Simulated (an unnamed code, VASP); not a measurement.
# Cross-check of SiS2 between VASP and the unnamed code, part 2 of 2

One calculation is typed for both programs; each brings its own data sets. How far apart do they land? Of the first pair: The structure shown is the start of the unnamed-code relaxation below; VASP solves that cell, so the two are compared at the walk's first step.

VASP 6.6.1 and the unnamed code.

So far: The structure; the unnamed code: relaxation, revPBE; VASP: single point, revPBE, start cell, pair 1.

### Step 3. VASP: single point, revPBE, start cell, pair 1 (continued)

Level of this step: revPBE; plane waves and PAW (S, Si) (VASP).

Numbers of over 12 decimals in the logs are rounded to 6 here.

From OUTCAR (step 3):

```text
ion  position               nearest neighbor table
   1  0.667  0.333  0.370-   3 2.39   3 2.39   3 2.39
   2  0.333  0.667  0.277-   3 2.39   3 2.39   3 2.39
   3  0.000  0.000  0.324-   2 2.39   1 2.39   2 2.39   1 2.39   1 2.39   2 2.39

  LATTYP: Found a hexagonal cell.
 ALAT       =     3.4104280000
 C/A-ratio  =     8.5684688256

 Subroutine GETGRP returns: Found 12 space group operations
 (whereof  6 operations were pure point group operations)

The static configuration has the point symmetry C_3v.
 The point group associated with its full space group is D_3d.

 Found     10 irreducible k-points:

   k-points           NKPTS =     10   k-points in BZ     NKDIM =     10   number of bands    NBANDS=     14

   dimension x,y,z NGX =    24 NGY =   24 NGZ =  192
   dimension x,y,z NGXF=    48 NGYF=   48 NGZF=  384

   ENCUT  =  400.0 eV  29.40 Ry    5.42 a.u.   5.56  5.56 47.65*2*pi/ulx,y,z

   NELECT =      16.0000    total number of electrons

 k-points in reciprocal lattice and weights: Automatic mesh
   0.00000000  0.00000000  0.00000000       0.016
   0.12500000  0.00000000  0.00000000       0.094
   0.25000000  0.00000000  0.00000000       0.094
   0.37500000  0.00000000  0.00000000       0.094
   0.50000000  0.00000000  0.00000000       0.047
   0.12500000  0.12500000  0.00000000       0.094
   0.25000000  0.12500000  0.00000000       0.188
   0.37500000  0.12500000  0.00000000       0.188
   0.25000000  0.25000000  0.00000000       0.094
   0.37500000  0.25000000  0.00000000       0.094

 dipolmoment           0.000000      0.000000     -0.000017 electrons x Angstroem

 average (electrostatic) potential at core
       1 -94.9977       2 -94.9977       3 -94.2746

 E-fermi :  -3.6896

 k-point     1 :       0.0000    0.0000    0.0000
  band No.  band energies     occupation
    ...
      4      -5.2590      2.00000
      5      -4.7780      2.00000
      6      -4.7780      2.00000
      7      -4.7721      2.00000
      8      -4.7721      2.00000
      9      -1.2156      0.00000
     10      -0.1333      0.00000
     11       0.6055      0.00000
     12       0.6055      0.00000
     13       1.4904      0.00000
    ...

 k-point     2 :       0.1250    0.0000    0.0000
  band No.  band energies     occupation
    ...
      4      -6.4116      2.00000
      5      -5.5563      2.00000
      6      -5.3227      2.00000
      7      -5.1788      2.00000
      8      -4.4071      2.00000
      9      -0.8274      0.00000
     10       0.4176      0.00000
     11       0.9994      0.00000
     12       1.1312      0.00000
     13       1.8068      0.00000
    ...

 k-point     3 :       0.2500    0.0000    0.0000
  band No.  band energies     occupation
    ...
      4      -8.1632      2.00000
      5      -6.5457      2.00000
      6      -6.3407      2.00000
      7      -5.0721      2.00000
      8      -4.5287      2.00000
      9      -1.7063      0.00000
     10       0.9896      0.00000
     11       1.7933      0.00000
     12       1.7944      0.00000
     13       2.3757      0.00000
    ...

  Total       -2.5642261     -2.5642256     -1.9080960     -0.0000000     -0.0000000      0.0000000
  in kB      -13.9574612    -13.9574585    -10.3860482     -0.0000000     -0.0000000      0.0000000
  external PRESSURE =     -12.7669893 kB  Pullay stress =       0.0000000 kB

  energy-cutoff  :      400.00
  volume of cell :      294.35
      direct lattice vectors                 reciprocal lattice vectors
     3.410428000  0.000000000  0.000000000     0.293218329  0.169289698  0.000000000
    -1.705214000  2.953517000  0.000000000     0.000000000  0.338579395  0.000000000
     0.000000000  0.000000000 29.222146000     0.000000000  0.000000000  0.034220622

 POSITION                                       TOTAL-FORCE (eV/Angst)
 -----------------------------------------------------------------------------------
      1.70521      0.98451     10.81657        -0.000000      0.000000     -0.705732
     -0.00000      1.96901      8.10550         0.000000      0.000000      0.705732
      0.00000      0.00000      9.46103         0.000000      0.000000     -0.000000
 -----------------------------------------------------------------------------------
    total drift:                               -0.000000      0.000000     -0.000163

  FREE ENERGIE OF THE ION-ELECTRON SYSTEM (eV)
  ---------------------------------------------------
  free  energy   TOTEN  =       -14.4694918188 eV

  energy  without entropy=      -14.4694916382  energy(sigma->0) =      -14.46949173

 vacuum level on the upper side and lower side of the slab         2.148         2.148

 total charge
# of ion       s       p       d       tot
------------------------------------------
    1        1.361   2.343   0.000   3.703
    2        1.361   2.343   0.000   3.703
    3        0.668   0.722   0.000   1.390
--------------------------------------------------
tot          3.389   5.408   0.000   8.797

[... 3 further parts left out ...]
```

### Step 4. Comparison

Known differences besides the potentials themselves: the unnamed code cuts the interaction across the vacuum, VASP repeats the sheet with a dipole correction (LDIPOL); the cutoff is 420 eV in the unnamed code and 400 eV in VASP; the unnamed code makes its cores anew for this functional, VASP keeps those of its PBE data sets. Total energies have different zeros and are not compared.

Forces (eV/Å; atoms numbered as in POSCAR):

```tsv
atom	unnamed code x, y, z	VASP x, y, z
S1	0.000, 0.000, -0.676	0.000, 0.000, -0.706
S2	0.000, 0.000, 0.676	0.000, 0.000, 0.706
Si3	0.000, 0.000, 0.000	0.000, 0.000, 0.000
```

The forces differ by 14 meV/Å r.m.s., which is 4.2 % of the r.m.s. force of 0.333 eV/Å (both taken over all components). Where the cell holds vacuum, a pressure given here is an average over it and none of the material.

### Step 5. The unnamed code: relaxation, revPBE

This run makes the geometry at which the two programs are then compared.

The structure compared here is the end of the unnamed-code relaxation.

This is the run of step 2 again, met here at its other cell.

### Step 6. VASP: single point, revPBE, relaxed cell, pair 2

The same cell, functional, mesh and smearing now go to VASP, with its own data sets.

INCAR reads:

```
SYSTEM = SiS2
PREC = Accurate
ENCUT = 400
EDIFF = 1E-06
NELM = 120
ISMEAR = -1
SIGMA = 0.05
LREAL = .FALSE.
ALGO = Normal
GGA = RE
NBANDS = 14
LORBIT = 11
LWAVE = .FALSE.
LCHARG = .FALSE.
ISIF = 2
LDIPOL = .TRUE.
IDIPOL = 3
DIPOL = 0.5 0.5 0.324
LVHAR = .TRUE.
LASPH = .TRUE.
GGA_COMPAT = .FALSE.
EFERMI = MIDGAP
NELMDL = -8
```

POSCAR reads:

```
SiS2
1.0
    3.3204670966      0.0000000000      0.0000000000
   -1.6602335483      2.8756088581      0.0000000000
    0.0000000000      0.0000000000     29.2221455241
S Si
2 1
Direct
    0.6666666667      0.3333333333      0.3691064128
    0.3333333333      0.6666666667      0.2784183989
    0.0000000000      0.0000000000      0.3237624059
```

KPOINTS reads:

```
Automatic mesh
0
Gamma
8 8 1
0 0 0
```

Potentials, in the order of the species: S and Si (PBE family, release 64).

Started as:

```sh
mpirun -np 1 vasp_std
```

The log of the run:

```text
[banner, memory and clock lines left out]
running    1 mpi-ranks, on    1 nodes
[...]
[... a notice as in an earlier step ...]

 LDA part: xc-table for (Slater+PW92), standard interpolation
 POSCAR, INCAR and KPOINTS ok, starting setup
[...]
entering main loop
       N       E                     dE             d eps       ncg     rms          rms(c)
DAV:   1     0.119598731383E+03    0.11960E+03   -0.42242E+03   280   0.639E+02
DAV:   2    -0.991849956519E+00   -0.12059E+03   -0.11167E+03   500   0.140E+02
DAV:   3    -0.144385238321E+02   -0.13447E+02   -0.13133E+02   370   0.609E+01
DAV:   4    -0.148184041366E+02   -0.37988E+00   -0.37864E+00   408   0.121E+01
[...]
DAV:  23    -0.145668609099E+02   -0.18307E-05   -0.46169E-08   302   0.794E-04    0.420E-04
DAV:  24    -0.145668630933E+02   -0.21834E-05   -0.38550E-08   278   0.654E-04    0.304E-04
DAV:  25    -0.145668639058E+02   -0.81248E-06   -0.19826E-08   284   0.421E-04
   1 F= -.14566864E+02 E0= -.14566864E+02  d E =-.938242E-07
```

Parts of OUTCAR (step 6):

```text
  Total       -0.1449344     -0.1449344     -0.1157268     -0.0000000      0.0000000      0.0000000
  in kB       -0.8322256     -0.8322256     -0.6645132     -0.0000000      0.0000000      0.0000000
  external PRESSURE =      -0.7763215 kB  Pullay stress =       0.0000000 kB

 POSITION                                       TOTAL-FORCE (eV/Angst)
 -----------------------------------------------------------------------------------
      1.66023      0.95854     10.78608        -0.000000      0.000000     -0.036451
     -0.00000      1.91707      8.13598         0.000000     -0.000000      0.036451
      0.00000      0.00000      9.46103         0.000000      0.000000      0.000000
 -----------------------------------------------------------------------------------
    total drift:                                0.000000      0.000000     -0.000027

  FREE ENERGIE OF THE ION-ELECTRON SYSTEM (eV)
  ---------------------------------------------------
  free  energy   TOTEN  =       -14.5668639058 eV

  energy  without entropy=      -14.5668638120  energy(sigma->0) =      -14.56686386

[... 1 part as in an earlier step ...]

[... 2 further parts left out ...]
[key lines of the parts left out:]
E-fermi :  -3.4220
```

### Step 7. Differences

The two programs side by side:

```tsv
quantity	unnamed code	VASP	difference
gap on the k mesh (eV)	1.468	1.464	+0.004
```

The largest component of a force difference here is 36 meV/Å. A gap on the mesh is an upper bound, since the band edges may lie between its points. Where the cell holds vacuum, a pressure given here is an average over it and none of the material.

### Step 8. Outcome

```
r.m.s. force difference (single point, revPBE, start cell, pair 1)   : 4.2 % of the r.m.s. force
r.m.s. force difference (single point, revPBE, relaxed cell, pair 2) : 17 meV/Å
```

The r.m.s. force difference is 17 meV/Å (single point, revPBE, relaxed cell, pair 2), beyond the 12 meV/Å picked in this series as the mark of a large difference. What causes the difference of the single point, revPBE, start cell, pair 1 pair stays open here. What causes the difference of the single point, revPBE, relaxed cell, pair 2 pair stays open here. How closely two codes agree says nothing of how well the functional describes the real material.

[Lines on the potential files, build, host, timing and source positions are cut from VASP's logs without a mark.]

[Logs are printed without paths, hosts, clocks, repeated set-up lines and the standing remarks that a program may print on its own settings, such as how far it seeks lower states.]

[Hosts, paths, dates, database ids (printed as entryN), source tags and the programs' standing remarks are cut or masked in the printed files.]

[VASP runs that did not converge can be left out without a line of their own.]
